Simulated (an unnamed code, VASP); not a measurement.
## Si57O97 (amorphous SiO1.7): VASP beside the unnamed code

One calculation is typed for both programs; each brings its own data sets. How far apart do they land? Of the first pair: The structure shown is the start of the unnamed-code relaxation below; VASP solves that cell, so the two are compared at the walk's first step.

Method: plane waves, with VASP 6.6.1 beside it; PBE, in the unnamed code.

### Step 1. Starting point

The cell holds 154 atoms: 57 Si and 97 O. Its edges and angles: a = 13.391 Å, b = 13.516 Å, c = 13.221 Å, α = 89.1°, β = 90.3°, γ = 89.2°. As first built, before any earlier steps moved the atoms or strained the cell (in the runner's words): 154 atoms (57 Si, 97 O) placed at random at 2.22 g/cm^3, melted at 5000 K for 10 ps at fixed volume with the Tersoff Si-O potential (Munetoh et al., Comput. Mater. Sci. 39, 334 (2007)). Quenched from 5000 K to 100 K at 30 K/ps and fixed volume, held 5 ps.

### Step 2. The unnamed code: relaxation, PBE

The unnamed code runs on its PAW soft_1 files.

The two programs are compared at the cell with which this relaxation starts, whose forces are those of its first step.

Contents of input.yaml:

```yaml
crystal:
  lattice:
    - [13.39047, 0.08836, -0.03631]
    - [0.08836, 13.51495, 0.1029]
    - [-0.03631, 0.1029, 13.22046]
  atoms:
    - { symbol: Si, position: [0.1822, 0.22914, 0.9151] }
    - { symbol: Si, position: [0.88878, 0.22939, 0.75231] }
    - { symbol: Si, position: [0.75203, 0.01368, 0.1485] }
    - { symbol: Si, position: [0.93575, 0.59332, 0.52899] }
    - { symbol: Si, position: [0.54348, 0.16863, 0.62175] }
    - { symbol: Si, position: [0.02973, 0.16712, 0.09259] }
    - { symbol: Si, position: [0.21237, 0.53366, 0.16993] }
    - { symbol: Si, position: [0.31897, 0.08794, 0.07487] }
    - { symbol: Si, position: [0.74736, 0.90557, 0.35756] }
    - { symbol: Si, position: [0.32864, 0.41946, 0.86575] }
    - { symbol: Si, position: [0.74151, 0.07176, 0.52556] }
    - { symbol: Si, position: [0.0799, 0.60838, 0.34808] }
    - { symbol: Si, position: [0.48067, 0.37459, 0.28404] }
    - { symbol: Si, position: [0.56439, 0.40607, 0.82404] }
    - { symbol: Si, position: [0.64912, 0.32835, 0.128] }
    - { symbol: Si, position: [0.3643, 0.9063, 0.83876] }
    - { symbol: Si, position: [0.50046, 0.96884, 0.29458] }
    - { symbol: Si, position: [0.04804, 0.35483, 0.86909] }
    - { symbol: Si, position: [0.73749, 0.07806, 0.83737] }
    - { symbol: Si, position: [0.92933, 0.14755, 0.41811] }
    - { symbol: Si, position: [0.01873, 0.63724, 0.12626] }
    - { symbol: Si, position: [0.57838, 0.59918, 0.71871] }
    - { symbol: Si, position: [0.93999, 0.38068, 0.57362] }
    - { symbol: Si, position: [0.279, 0.9122, 0.07007] }
    - { symbol: Si, position: [0.08815, 0.13035, 0.70868] }
    - { symbol: Si, position: [0.52472, 0.06057, 0.86546] }
    - { symbol: Si, position: [0.39444, 0.40016, 0.6432] }
    - { symbol: Si, position: [0.22729, 0.53475, 0.49015] }
    - { symbol: Si, position: [0.84841, 0.21674, 0.21169] }
    - { symbol: Si, position: [0.40997, 0.6703, 0.561] }
[... 118 atom lines left out ...]
    - { symbol: O, position: [0.42398, 0.87624, 0.33258] }
    - { symbol: O, position: [0.38441, 0.68106, 0.30417] }
    - { symbol: O, position: [0.15917, 0.15021, 0.80982] }
    - { symbol: O, position: [0.86553, 0.85814, 0.38026] }
    - { symbol: O, position: [0.05668, 0.3395, 0.55193] }
    - { symbol: O, position: [0.77124, 0.803, 0.59397] }
kpoints:
  mp_grid: { grid: [1, 1, 1] }
hamiltonian:
  xc: pbe
  pseudopotentials: { kind: paw, paw: { folder: soft_1 } }
scf:
  occupations: { method: gaussian, width: 0.025 }
output:
  forces: true
  eigenvalues: true
  stress: true
relax:
  f_tol: 0.05
  max_steps: 70
```

Started as:

```console
$ dft run input.yaml --threads 4 --pin off --max-ram 15872MiB --backend cpu --events-out ev --progress --plain --runs-dir out
```

Numbers of over 12 decimals in the logs are rounded to 6 here.

The program printed:

```text
Warning: output.stress: scf.convergence.dr2_threshold = 1e-7 eV (the SCF's general default) is looser than the 1.08e-8 eV advised for a printed stress (1e-10 eV for each atom of the cell: 154, of which 108 are counted). What an SCF threshold leaves in a stress goes as its square root, and in the free energy as the threshold itself, and one threshold admits the most on a small cell: [figures from the program's tests c [...]
Engine: dft, aarch64-unknown-linux-gnu
Pseudopotentials: kind: paw
Pseudopotential: Si, paw, valence charge 4, recommended cutoff 420 eV (normal), soft_1/Si.paw
Pseudopotential: O, paw, valence charge 6, recommended cutoff 420 eV (normal), soft_1/O.paw
Functional definition: PBE
  parameter kappa = 0.804
  parameter beta = 0.066725
  exchange = pbe_x(kappa = kappa, mu = beta*pi^2/3)
  correlation = pbe_c(beta = beta)
Crystal: 154 atoms, lattice volume = 2392.263 Å³
Basis set: ecut = 420 eV, 46789 PW (Γ), exchange–correlation on 180×192×180 points (8 copies of the dense FFT grid, shifted against one another)
Bands: 559, of which v1, the nominal top of the filled ones, is band 405 counted from 1 (404 counted from 0)
Symmetry: 1 space group operations
Space group: P1 (ITA 1), of the structure as read, at distance tolerance 1.3e-4 Å
k-points: 1
Non-local potential: Si, projectors of the file, l = 0: 2, l = 1: 2, l = 2: 1
Non-local potential: O, projectors of the file, l = 0: 2, l = 1: 2, l = 2: 1
PAW form: soft (Blöchl's): semilocal exchange-correlation on the pseudo side does not see the compensation charge
PAW one-centre angular grid: Si, 110 points (default); XC on 64 Gauss nodes
PAW one-centre angular grid: O, 110 points (default); XC on 64 Gauss nodes
Initial density: superposition of atomic densities (chi_scale 0.1, normalization cell, long waves kept (reshape's long-wave potential 0.72 eV rms))
Initial wavefunctions: pseudopotential atomic-orbital guess
Functional: x = pbe(κ = 0.804, μ = 0.219515), c = pbe(β = 0.066725)
SCF iter   1: F=—  HF=-91471.015349 eV  |F-HF|=—  |Δ(HF+E_count)|=         —  Δρ=1.02e-1  dr2=2.50e2  ethr=3.10e-3  ⟨swp⟩=6.0  Hψ=2522  notcnv=0  defer=91
preconditioner: auto → Resta (q_TF=auto, 2.278 Å⁻¹)  ε∞=2.9  [insulator: Δε(μ)=1.778 eV  Ē_g=15.706 eV  σ=0.025 eV  W_gap=1.00  n_scr=462 (ndim 8)  ℏωp=21.6 eV  f_vac=0.120  D(μ)=0.00/eV (n_scr^D=0)  ε∞_Penn≈2.9]
SCF iter   2: F=—  HF=-91408.338148 eV  |F-HF|=—  |Δ(HF+E_count)|=    6.27e1  Δρ=4.02e-2  dr2=2.29e1  ethr=3.10e-3  ⟨swp⟩=4.0  Hψ=1368  notcnv=0  defer=148
SCF iter   3: F=—  HF=-91405.070214 eV  |F-HF|=—  |Δ(HF+E_count)|=    3.27e0  Δρ=1.85e-2  dr2=6.75e0  ethr=2.82e-3  ⟨swp⟩=3.0  Hψ=666  notcnv=0  defer=149
SCF iter   4: F=—  HF=-91404.741448 eV  |F-HF|=—  |Δ(HF+E_count)|=   3.29e-1  Δρ=7.74e-3  dr2=1.20e0  ethr=8.33e-4  ⟨swp⟩=4.0  Hψ=980  notcnv=0  defer=146
SCF iter   5: F=—  HF=-91404.551857 eV  |F-HF|=—  |Δ(HF+E_count)|=   1.90e-1  Δρ=1.85e-3  dr2=9.84e-2  ethr=1.49e-4  ⟨swp⟩=3.0  Hψ=1012  notcnv=0  defer=146
SCF iter   6: F=—  HF=-91404.598754 eV  |F-HF|=—  |Δ(HF+E_count)|=   4.69e-2  Δρ=1.16e-3  dr2=3.31e-2  ethr=1.21e-5  ⟨swp⟩=3.0  Hψ=748  notcnv=0  defer=146
SCF iter   7: F=—  HF=-91404.600206 eV  |F-HF|=—  |Δ(HF+E_count)|=   1.45e-3  Δρ=2.88e-4  dr2=3.22e-3  ethr=4.08e-6  ⟨swp⟩=2.0  Hψ=895  notcnv=0  defer=146
SCF iter   8: F=—  HF=-91404.602210 eV  |F-HF|=—  |Δ(HF+E_count)|=   2.00e-3  Δρ=1.65e-4  dr2=6.69e-4  ethr=3.97e-7  ⟨swp⟩=2.0  Hψ=749  notcnv=0  defer=146
SCF iter   9: F=—  HF=-91404.602227 eV  |F-HF|=—  |Δ(HF+E_count)|=   1.74e-5  Δρ=6.75e-5  dr2=1.13e-4  ethr=8.26e-8  ⟨swp⟩=3.0  Hψ=742  notcnv=0  defer=146
SCF iter  10: F=-91404.602223 eV  HF=-91404.602227 eV  |F-HF|=3.97e-6  |Δ(HF+E_count)|=   5.02e-8  Δρ=2.21e-5  dr2=1.43e-5  ethr=7.72e-9  ⟨swp⟩=17.0  Hψ=4240  notcnv=0
SCF 1 converged in 10 iterations: F = -91404.602223 eV  dr2 = 1.43e-5
  greatest PAW one-centre occupation: 0.869 electrons in one spin orbital (limit 2), on the O atom at site 126 (counted from 0), in its partial waves of l = 0
[...]
- { symbol: Si, position: [0.830293, 0.889091, 0.659009] }
    - { symbol: Si, position: [0.256851, 0.359233, 0.314726] }
    - { symbol: Si, position: [0.202176, 0.933204, 0.410632] }
    - { symbol: Si, position: [0.345857, 0.802956, 0.277423] }
    - { symbol: Si, position: [0.971716, 0.923442, 0.352513] }
    - { symbol: Si, position: [0.907668, 0.481309, 0.999011] }
    - { symbol: Si, position: [0.158364, 0.511016, 0.723551] }
    - { symbol: Si, position: [0.103496, 0.223997, 0.557029] }
    - { symbol: Si, position: [0.479489, 0.604779, 0.331642] }
    - { symbol: Si, position: [0.616910, 0.206900, 0.916512] }
    - { symbol: O, position: [0.978801, 0.766155, 0.780075] }
    - { symbol: O, position: [0.981151, 0.571883, 0.419834] }
    - { symbol: O, position: [0.492026, 0.739667, 0.492535] }
    - { symbol: O, position: [0.077237, 0.431745, 0.763733] }
    - { symbol: O, position: [0.263523, 0.146393, 0.977185] }
    - { symbol: O, position: [0.599074, 0.297391, 0.827947] }
    - { symbol: O, position: [0.867491, 0.384980, 0.473641] }
    - { symbol: O, position: [0.403105, 0.672333, 0.959069] }
    - { symbol: O, position: [0.034596, 0.750057, 0.094826] }
    - { symbol: O, position: [0.935099, 0.233877, 0.130981] }
    - { symbol: O, position: [0.259347, 0.494225, 0.792628] }
    - { symbol: O, position: [0.948400, 0.039042, 0.361299] }
    - { symbol: O, position: [0.675334, 0.445206, 0.096275] }
    - { symbol: O, position: [0.317346, 0.572969, 0.122671] }
    - { symbol: O, position: [0.841164, 0.137028, 0.503432] }
    - { symbol: O, position: [0.942263, 0.299788, 0.842051] }
    - { symbol: O, position: [0.547048, 0.651525, 0.821841] }
    - { symbol: O, position: [0.441328, 0.813989, 0.829080] }
    - { symbol: O, position: [0.623842, 0.264398, 0.027224] }
    - { symbol: O, position: [0.028584, 0.886705, 0.251981] }
    - { symbol: O, position: [0.734333, 0.925962, 0.238322] }
    - { symbol: O, position: [0.125925, 0.819140, 0.638643] }
    - { symbol: O, position: [0.363042, 0.474548, 0.963666] }
    - { symbol: O, position: [0.186854, 0.498324, 0.603480] }
[...]
- { symbol: O, position: [0.733691, 0.00316813, 0.422618] }
    - { symbol: O, position: [0.818669, 0.623921, 0.520989] }
    - { symbol: O, position: [0.429539, 0.875938, 0.325341] }
    - { symbol: O, position: [0.385392, 0.686410, 0.303667] }
    - { symbol: O, position: [0.156007, 0.153195, 0.806432] }
    - { symbol: O, position: [0.869089, 0.863205, 0.376466] }
    - { symbol: O, position: [0.054258, 0.336580, 0.552597] }
    - { symbol: O, position: [0.773907, 0.797405, 0.602277] }
```

It took 6.4 min on 4 threads of Arm Neoverse V2, shared host; peak memory 3.4 GiB.

In the SCF lines HF is the Harris–Foulkes energy and dr2 the Hartree energy of the density residual, in eV; the loop may stop once dr2 is under the threshold and the program's other checks hold. Hψ counts applications of the Hamiltonian.

### Step 3. VASP: single point, PBE, start cell, pair 1

The same cell, functional, mesh and smearing now go to VASP, with its own data sets.

Lines of VASP's logs that name or quote its potential files are left out.

Contents of INCAR:

```
SYSTEM = Si57O97
PREC = Accurate
ENCUT = 520
EDIFF = 1E-06
NELM = 120
ISMEAR = 0
SIGMA = 0.025
LREAL = Auto
ALGO = Normal
GGA = PE
NBANDS = 512
LORBIT = 11
LWAVE = .FALSE.
LCHARG = .FALSE.
ISIF = 2
LASPH = .TRUE.
GGA_COMPAT = .FALSE.
EFERMI = MIDGAP
NCORE = 4
```

Contents of POSCAR:

```
Si57O97
1.0
   13.3904700000      0.0883600000     -0.0363100000
    0.0883600000     13.5149500000      0.1029000000
   -0.0363100000      0.1029000000     13.2204600000
Si O
57 97
Direct
    0.1822027394      0.2291415670      0.9150995589
    0.8887774430      0.2293870903      0.7523087379
    0.7520335923      0.0136789237      0.1484970098
    0.9357537120      0.5933195069      0.5289925343
    0.5434817193      0.1686280884      0.6217470490
    0.0297297289      0.1671220070      0.0925900182
    0.2123686727      0.5336570950      0.1699334056
    0.3189692485      0.0879405120      0.0748712749
    0.7473573909      0.9055727341      0.3575634367
    0.3286420725      0.4194596239      0.8657467742
    0.7415081450      0.0717575909      0.5255596480
    0.0798987940      0.6083797976      0.3480815981
    0.4806712835      0.3745926117      0.2840375898
    0.5643894849      0.4060715482      0.8240415401
    0.6491209284      0.3283528804      0.1279972156
    0.3643019718      0.9063002125      0.8387582212
    0.5004595956      0.9688431811      0.2945795929
    0.0480419037      0.3548312015      0.8690871778
    0.7374877543      0.0780594809      0.8373722140
    0.9293283754      0.1475522574      0.4181065399
    0.0187280987      0.6372389899      0.1262594588
    0.5783779841      0.5991764309      0.7187076433
    0.9399887431      0.3806833764      0.5736229051
    0.2790000852      0.9121999927      0.0700705659
    0.0881533201      0.1303510191      0.7086809178
    0.5247219207      0.0605684386      0.8654630898
    0.3944369728      0.4001614445      0.6432034433
    0.2272920329      0.5347470685      0.4901514395
    0.8484119735      0.2167415860      0.2116872733
    0.4099663749      0.6702983145      0.5610025810
[... 118 atom lines left out ...]
    0.4239770142      0.8762381769      0.3325776635
    0.3844126233      0.6810631290      0.3041707041
    0.1591678208      0.1502118189      0.8098222443
    0.8655321433      0.8581380416      0.3802609794
    0.0566778022      0.3394980153      0.5519266066
    0.7712435662      0.8030021023      0.5939713851
```

Contents of KPOINTS:

```
Automatic mesh
0
Gamma
1 1 1
0 0 0
```

PAW data sets: Si and O (PBE family, release 64).

Started as:

```console
$ mpirun -np 16 vasp_gam
```

The program printed:

```text
[banner, memory and clock lines left out]
running   16 mpi-ranks, on    1 nodes
[...]
LDA part: xc-table for (Slater+PW92), standard interpolation
 POSCAR, INCAR and KPOINTS ok, starting setup
[...]
entering main loop
       N       E                     dE             d eps       ncg     rms          rms(c)
DAV:   1     0.729710846337E+04    0.72971E+04   -0.46153E+05  1040   0.152E+03
DAV:   2    -0.556764911844E+03   -0.78539E+04   -0.75752E+04  1272   0.361E+02
DAV:   3    -0.128521754965E+04   -0.72845E+03   -0.72242E+03  1208   0.117E+02
DAV:   4    -0.130283073980E+04   -0.17613E+02   -0.17519E+02  1200   0.194E+01
[...]
DAV:  17    -0.115340650385E+04    0.24148E-04   -0.89967E-05  1328   0.301E-02    0.144E-02
DAV:  18    -0.115340650479E+04   -0.93723E-06   -0.75594E-05  1224   0.170E-02    0.123E-02
DAV:  19    -0.115340650477E+04    0.21057E-07   -0.68500E-06  1144   0.437E-03
   1 F= -.11534065E+04 E0= -.11534065E+04  d E =-.688868E-16
```

From OUTCAR (step 3):

```text
  Total     -117.7800315   -110.8676362   -115.3457770     -0.7131887     -1.5431543      2.2347783
  in kB      -78.8811526    -74.2516946    -77.2508525     -0.4776459     -1.0335011      1.4967044
  external PRESSURE =     -76.7945666 kB  Pullay stress =       0.0000000 kB

  FREE ENERGIE OF THE ION-ELECTRON SYSTEM (eV)
  ---------------------------------------------------
  free  energy   TOTEN  =     -1153.4065047710 eV

  energy  without entropy=    -1153.4065047710  energy(sigma->0) =    -1153.40650477

[... 3 further parts left out ...]
[key lines of the parts left out:]
E-fermi :   3.5750
```

The run ends at a pressure of -7.68 GPa, with forces up to 1.0 eV/Å.

(Part 1 of 2 ends here.)

[Lines on the potential files, build, host, timing and source positions are cut from VASP's logs without a mark.]

[Logs are printed without paths, hosts, clocks, repeated set-up lines and the standing remarks that a program may print on its own settings, such as how far it seeks lower states.]

[Hosts, paths, dates, database ids (printed as entryN), source tags and the programs' standing remarks are cut or masked in the printed files.]

[VASP runs that did not converge can be left out without a line of their own.]
